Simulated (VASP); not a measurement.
# LiMg (R-3m) in VASP: a series of runs

Runs on LiMg. Level: r2SCAN. Tasks: single point, relaxation of cell and atoms.

Program: VASP 6.6.1. These are calculated values, not measurements. Logs are shortened: lines on timing, memory, paths and dates and some standing lists are left out, and cuts for length are marked.

## (1) The cell of the first run

The structure is trigonal, space group R-3m (No. 166). Conventional cell: a = 3.106 Å, b = 3.106 Å, c = 15.182 Å, α = 90.00°, β = 90.00°, γ = 120.00°. Li (site symmetry -3m) has 6 Mg at 3.10 Å and 6 Li at 3.11 Å within 4.1 Å. Mg (site symmetry -3m) has 6 Li at 3.10 Å and 6 Mg at 3.11 Å within 4.1 Å.

## (2) Single point, r2SCAN

Input file POSCAR:

```
LiMg
1.0
    1.5532123021      0.8967475407      5.0606930880
   -1.5532123021      0.8967475407      5.0606930880
    0.0000000000     -1.7934950814      5.0606930880
Li Mg
1 1
Direct
    0.0000000000      0.0000000000      0.0000000000
    0.5000000000      0.5000000000      0.5000000000
```

Input file INCAR.step1:

```
SYSTEM = LiMg
PREC     = Accurate       ! precision mode
ENCUT    = 830            ! plane-wave cutoff, eV
ISMEAR   = 0              ! smearing method
SIGMA    = 0.02           ! smearing width, eV
LREAL    = .FALSE.        ! projectors in reciprocal space
LASPH    = .TRUE.         ! aspherical terms in the spheres
NELM     = 120            ! most SCF steps
NBANDS   = 10             ! bands
GGA      = PE             ! functional
ALGO     = Normal         ! electronic algorithm
EDIFF    = 1E-5           ! SCF threshold, eV
LWAVE    = .TRUE.         ! write WAVECAR
LCHARG   = .FALSE.        ! write CHGCAR
GGA_COMPAT= .FALSE.
```

Input file INCAR.step2:

```
SYSTEM = LiMg
PREC     = Accurate       ! precision mode
ENCUT    = 830            ! plane-wave cutoff, eV
EDIFF    = 1E-6           ! SCF threshold, eV
ISMEAR   = 0              ! smearing method
SIGMA    = 0.02           ! smearing width, eV
LREAL    = .FALSE.        ! projectors in reciprocal space
LASPH    = .TRUE.         ! aspherical terms in the spheres
NELM     = 120            ! most SCF steps
ALGO     = Normal         ! electronic algorithm
ISIF     = 2              ! what is computed and relaxed
LWAVE    = .FALSE.        ! write WAVECAR
LCHARG   = .FALSE.        ! write CHGCAR
METAGGA  = R2SCAN         ! meta-GGA
LMIXTAU  = .TRUE.       
NBANDS   = 10             ! bands
ISTART   = 1            
GGA_COMPAT= .FALSE.
```

Input file KPOINTS:

```
regular mesh
0
G
  10 10 10
  0 0 0
```

Potentials or basis: VASP PAW PBE potentials, release 64 (Li_sv, Mg).

On the command line:

```
$ cat potpaw_PBE.64/Li_sv/POTCAR potpaw_PBE.64/Mg/POTCAR > POTCAR
$ cp INCAR.step1 INCAR
$ mpirun -np 1 vasp_std > vasp.out
$ cp INCAR.step2 INCAR
$ mpirun -np 1 vasp_std > vasp.out
```

OUTCAR:

```text
SYSTEM = LiMg
   PREC = Accurate
   ENCUT = 830
   EDIFF = 1E-6
   ISMEAR = 0
   LREAL = .FALSE.
   LASPH = .TRUE.
   NELM = 120
   ISIF = 2
   METAGGA = R2SCAN
   ISTART = 1

 ion  position               nearest neighbor table
   1  0.000  0.000  0.000-   2 3.10   2 3.10   2 3.10   2 3.10   2 3.10   2 3.10
   2  0.500  0.500  0.500-   1 3.10   1 3.10   1 3.10   1 3.10   1 3.10   1 3.10

  LATTYP: Found a trigonal (rhomboedric) cell.
 ALAT       =     5.3691004031
 COS(alpha) =     0.8326257715

  Lattice vectors:

 A1 = (   1.5532123021,   0.8967475407,   5.0606930880)
 A2 = (  -1.5532123021,   0.8967475407,   5.0606930880)
 A3 = (   0.0000000000,  -1.7934950814,   5.0606930880)

Analysis of symmetry for initial positions (statically):
=====================================================================
 Subroutine PRICEL returns:
 Original cell was already a primitive cell.

 Routine SETGRP: Setting up the symmetry group for a
 trigonal (rhombohedral) supercell.

 Subroutine GETGRP returns: Found 12 space group operations
 (whereof 12 operations were pure point group operations)
 out of a pool of 12 trial point group operations.

The static configuration has the point symmetry D_3d.

Analysis of symmetry for dynamics (positions and initial velocities):
=====================================================================
 Subroutine PRICEL returns:
 Original cell was already a primitive cell.

 Routine SETGRP: Setting up the symmetry group for a
 trigonal (rhombohedral) supercell.

 Subroutine GETGRP returns: Found 12 space group operations
 (whereof 12 operations were pure point group operations)
 out of a pool of 12 trial point group operations.

The dynamic configuration has the point symmetry D_3d.

 Subroutine INISYM returns: Found 12 space group operations
 (whereof 12 operations are pure point group operations),
 and found     1 'primitive' translations

----------------------------------------------------------------------------------------

                                     Primitive cell

  volume of cell :      42.2924

  direct lattice vectors                    reciprocal lattice vectors
     1.553212302  0.896747541  5.060693088     0.321913495  0.185856843  0.065867131
    -1.553212302  0.896747541  5.060693088    -0.321913495  0.185856843  0.065867131
     0.000000000 -1.793495081  5.060693088     0.000000000 -0.371713686  0.065867131

  length of vectors
     5.369100403  5.369100403  5.369100403     0.377504361  0.377504361  0.377504361
[... 81 lines left out ...]
   EDIFF  = 0.1E-05   stopping-criterion for ELM
   LREAL  =      F    real-space projection
[... 7 lines left out ...]
   TEBEG  =    0.0;   TEEND  =   0.0 temperature during run
   PSTRESS=    0.0 pullay stress
   NELECT =       5.0000    total number of electrons
   NUPDOWN=      -1.0000    fix difference up-down
   EMIN   =  10.00;   EMAX   =-10.00  energy-range for DOS
   EFERMI =   0.00;   METHOD = LEGACY
   ISMEAR =     0;   SIGMA  =   0.02  broadening in eV -4-tet -1-fermi 0-gaus
   EFERMI_NEDOS =   21; number of points for ismear=-14 and -15
   IALGO  =     38    algorithm
   IMIX   =      4    mixing-type and parameters
     AMIX     =   0.40;   BMIX     =  1.00
     AMIX_MAG =   1.60;   BMIX_MAG =  1.00
  volume/ion in A,a.u.               =      21.15       142.70
  Fermi-wavevector in a.u.,A,eV,Ry     =   0.803484  1.518365  8.783745  0.645587
  Thomas-Fermi vector in A             =   1.911360
   LORBIT       =      0    0 simple, 1 ext, 2 COOP (PROOUT), +10 PAW based schemes
   METAGGA = R2SCAN    functional components
   LHFCALC =     F    Hartree Fock is set to
   AEXX    =    0.0000 exact exchange contribution
   IVDW    =     0    specifies the selected vdW correction
   LEPSILON=     F    determine dielectric tensor
   LRPA    =     F    only Hartree local field effects (RPA)
 non-spin polarized calculation
 Gauss-broadening in eV      SIGMA  =   0.02
  energy-cutoff  :      830.00
  volume of cell :       42.29
 maximum number of plane-waves:      2323
   NGX = 25   NGY = 25   NGZ = 25

 number of electron       5.0000000 magnetization

 Free energy of the ion-electron system (eV)
  ---------------------------------------------------
  ext. energy  EPLUGINS =         0.00000000
  ---------------------------------------------------
  free energy    TOTEN  =        -6.59224995 eV

  energy without entropy =       -6.59194470  energy(sigma->0) =       -6.59209733

 E-fermi :   1.6106     XC(G=0):  -8.3825

 val. band max:        1.6083431474   @ k =  -0.3000   0.4000   0.1000
 cond. band min:       1.6858245259   @ k =  -0.3000   0.5000   0.2000
 fundamental gap:      0.0774813786
 Fermi energy:         1.6106225165

 k-point     1 :       0.0000    0.0000    0.0000
  band No.  band energies     occupation
      1     -46.3199      2.00000
      2      -4.3999      2.00000
      3       0.7287      2.00000
      4       2.9713      0.00000
      5      15.4495      0.00000
      6      15.4495      0.00000
      7      15.4581      0.00000
      8      15.4581      0.00000
      9      17.1944      0.00000
     10      17.6863      0.00000
[... 287 lines left out ...]
 k-point    24 :       0.4000    0.3000    0.0000
  band No.  band energies     occupation
      1     -46.3109      2.00000
      2      -1.4955      2.00000
      3       1.8309      0.00000
      4       5.3039      0.00000
      5       6.3298      0.00000
      6       7.3261      0.00000
      7       9.7645      0.00000
      8      13.1101      0.00000
      9      14.4928      0.00000
     10      15.6929      0.00000

 [... further k-points ...]

------------------------ aborting loop because EDIFF is reached ----------------------------------------

  FORCE on cell =-STRESS in cart. coord.  units (eV):
  Direction    XX          YY          ZZ          XY          YZ          ZX
  --------------------------------------------------------------------------------------
  -------------------------------------------------------------------------------------
  Total       -0.0358606     -0.0358606     -0.0312396      0.0000000     -0.0000000     -0.0000000
  in kB       -1.3585194     -1.3585194     -1.1834617      0.0000000     -0.0000000     -0.0000000
  external PRESSURE =      -1.3001668 kB  Pullay stress =       0.0000000 kB

 VOLUME and BASIS-vectors are now :
 -----------------------------------------------------------------------------
  energy-cutoff  :      830.00
  volume of cell :       42.29
      direct lattice vectors                 reciprocal lattice vectors
     1.553212302  0.896747541  5.060693088     0.321913495  0.185856843  0.065867131
    -1.553212302  0.896747541  5.060693088    -0.321913495  0.185856843  0.065867131
     0.000000000 -1.793495081  5.060693088     0.000000000 -0.371713686  0.065867131

 POSITION                                       TOTAL-FORCE (eV/Angst)
 -----------------------------------------------------------------------------------
      0.00000      0.00000      0.00000         0.000000     -0.000000     -0.000000
      0.00000      0.00000      7.59104        -0.000000      0.000000      0.000000
 -----------------------------------------------------------------------------------
    total drift:                               -0.000000     -0.000000     -0.000000

  FREE ENERGIE OF THE ION-ELECTRON SYSTEM (eV)
  ---------------------------------------------------
  free  energy   TOTEN  =        -6.5922499541 eV

  energy  without entropy=       -6.5919447009  energy(sigma->0) =       -6.59209733
```

OSZICAR.step1:

```text
N       E                     dE             d eps       ncg     rms          rms(c)
DAV:   1     0.393402637005E+01    0.39340E+01   -0.16078E+03  2320   0.490E+02
DAV:   2    -0.318034243090E+01   -0.71144E+01   -0.69353E+01  3018   0.746E+01
DAV:   3    -0.354604541067E+01   -0.36570E+00   -0.36400E+00  3158   0.107E+01
DAV:   4    -0.356600196286E+01   -0.19957E-01   -0.19921E-01  3052   0.221E+00
DAV:   5    -0.356633378662E+01   -0.33182E-03   -0.33182E-03  3012   0.300E-01    0.966E-01
DAV:   6    -0.349151731051E+01    0.74816E-01   -0.15803E-01  2562   0.679E-01    0.540E-01
DAV:   7    -0.347707745405E+01    0.14440E-01   -0.50057E-02  2874   0.437E-01    0.241E-01
DAV:   8    -0.347531906121E+01    0.17584E-02   -0.21775E-03  2708   0.215E-01    0.279E-02
DAV:   9    -0.347527571468E+01    0.43347E-04   -0.24843E-04  2778   0.692E-02    0.179E-02
DAV:  10    -0.347527106157E+01    0.46531E-05   -0.13363E-05  2588   0.138E-02
   1 F= -.34752711E+01 E0= -.34751240E+01  d E =-.294036E-03
```

It took 6.6 min on 1 thread of Intel Xeon 6975P-C (Granite Rapids), shared host; peak memory 0.45 GiB.

Results:

```
Free energy            : -6.5922 eV
Pressure               : -0.1 GPa
Band gap on the k mesh : zero (an odd number of electrons rules out a gap without spin polarisation)
```

Caveat: the PAW data sets were made with another functional, which shifts forces and pressure a little.

## (3) Relaxation of cell and atoms, r2SCAN

This run uses another cell than the first one, of 21.03 Å³/atom.

Input file POSCAR:

```
LiMg
1.0
    1.5457500000      0.8924391786      5.0810533333
   -1.5457500000      0.8924391786      5.0810533333
    0.0000000000     -1.7848783572      5.0810533333
Li Mg
1 1
Direct
    0.0000000000      0.0000000000      0.0000000000
    0.5000000000      0.5000000000      0.5000000000
```

Input file INCAR.step1:

```
ALGO = Normal ; EDIFF = 1E-5
EDIFFG = -0.005 ; ENCUT = 830
GGA = PE ; GGA_COMPAT = False
IBRION = 2 ; ISIF = 3
ISMEAR = 0 ; LASPH = True
LCHARG = False ; LREAL = False
LWAVE = True ; NELM = 120
NELMIN = 4 ; NSW = 100
PREC = Accurate ; SIGMA = 0.02
```

Input file INCAR.step2:

```
ALGO = Normal ; EDIFF = 1E-7
EDIFFG = -0.01 ; ENCUT = 830
GGA_COMPAT = False ; IBRION = 2
ISIF = 3 ; ISMEAR = 0
ISTART = 1 ; LASPH = True
LCHARG = False ; LMIXTAU = True
LREAL = False ; LWAVE = False
METAGGA = R2SCAN ; NELM = 120
NELMIN = 4 ; NSW = 60
PREC = Accurate ; SIGMA = 0.02
```

Input file KPOINTS:

```
k-points
0
Gamma
  10 10 10
```

Potentials or basis: VASP PAW PBE potentials, release 64 (Li_sv, Mg).

On the command line:

```
$ cat potpaw_PBE.64/Li_sv/POTCAR potpaw_PBE.64/Mg/POTCAR > POTCAR
$ cp INCAR.step1 INCAR
$ mpirun -np 1 vasp_std > vasp.out
$ cp INCAR.step2 INCAR
$ mpirun -np 1 vasp_std > vasp.out
```

Wall time 18 min (1 thread of Intel Xeon 6975P-C (Granite Rapids), shared host); peak memory 0.51 GiB.

It converged, with:

```yaml
Free_energy: -6.5923 eV
Relaxed_volume: 21.07 Å³/atom
Relaxed_cell: a = 5.362 Å, b = 5.362 Å, c = 5.362 Å, α = 33.64°, β = 33.64°, γ = 33.64°
Space_group_after_relaxing_to_0.1_Å: R-3m (No. 166)
Energy_gained_by_relaxing: 0.3 meV/atom
Ionic_steps: 3
Pressure_after_relaxing: 0.0 GPa
Band_gap_on_the_k_mesh: zero (an odd number of electrons rules out a gap without spin polarisation)
```

Step by step:
```
step  energy change (eV)  largest force (eV/Å)  pressure (GPa)  volume (Å³)
   1              0.0000                0.0000            0.06        42.06
   2             -0.0005                0.0000            0.01        42.10
   3             -0.0006                0.0000           -0.04        42.14
```

Final structure:
```xyz
2
Lattice="1.5514 0.8957 5.0540 -1.5514 0.8957 5.0540 0.0000 -1.7914 5.0540" Properties=species:S:1:pos:R:3 pbc="T T T"
Li    0.0000    0.0000    0.0000
Mg    0.0000    0.0000    7.5809
```

Levels at points of the mesh, in eV from the Fermi level:
```tsv
k point	band 1	band 2	band 3	band 4	band 5	band 6
(0.00, 0.00, 0.00)	-47.92	-6.02	-0.88	1.37	13.88	13.88
(0.50, 0.00, 0.00)	-47.91	-0.92	-0.75	2.77	4.01	6.62
(0.50, 0.50, 0.00)	-47.91	-1.03	0.41	0.95	3.37	8.71
(0.50, 0.50, 0.50)	-47.92	-5.48	-3.17	6.45	8.14	12.83
```

Caveat: the PAW data sets were made with another functional, which shifts forces and pressure a little.

The gap in the log of VASP goes by the Fermi energy; the results here count the filled bands.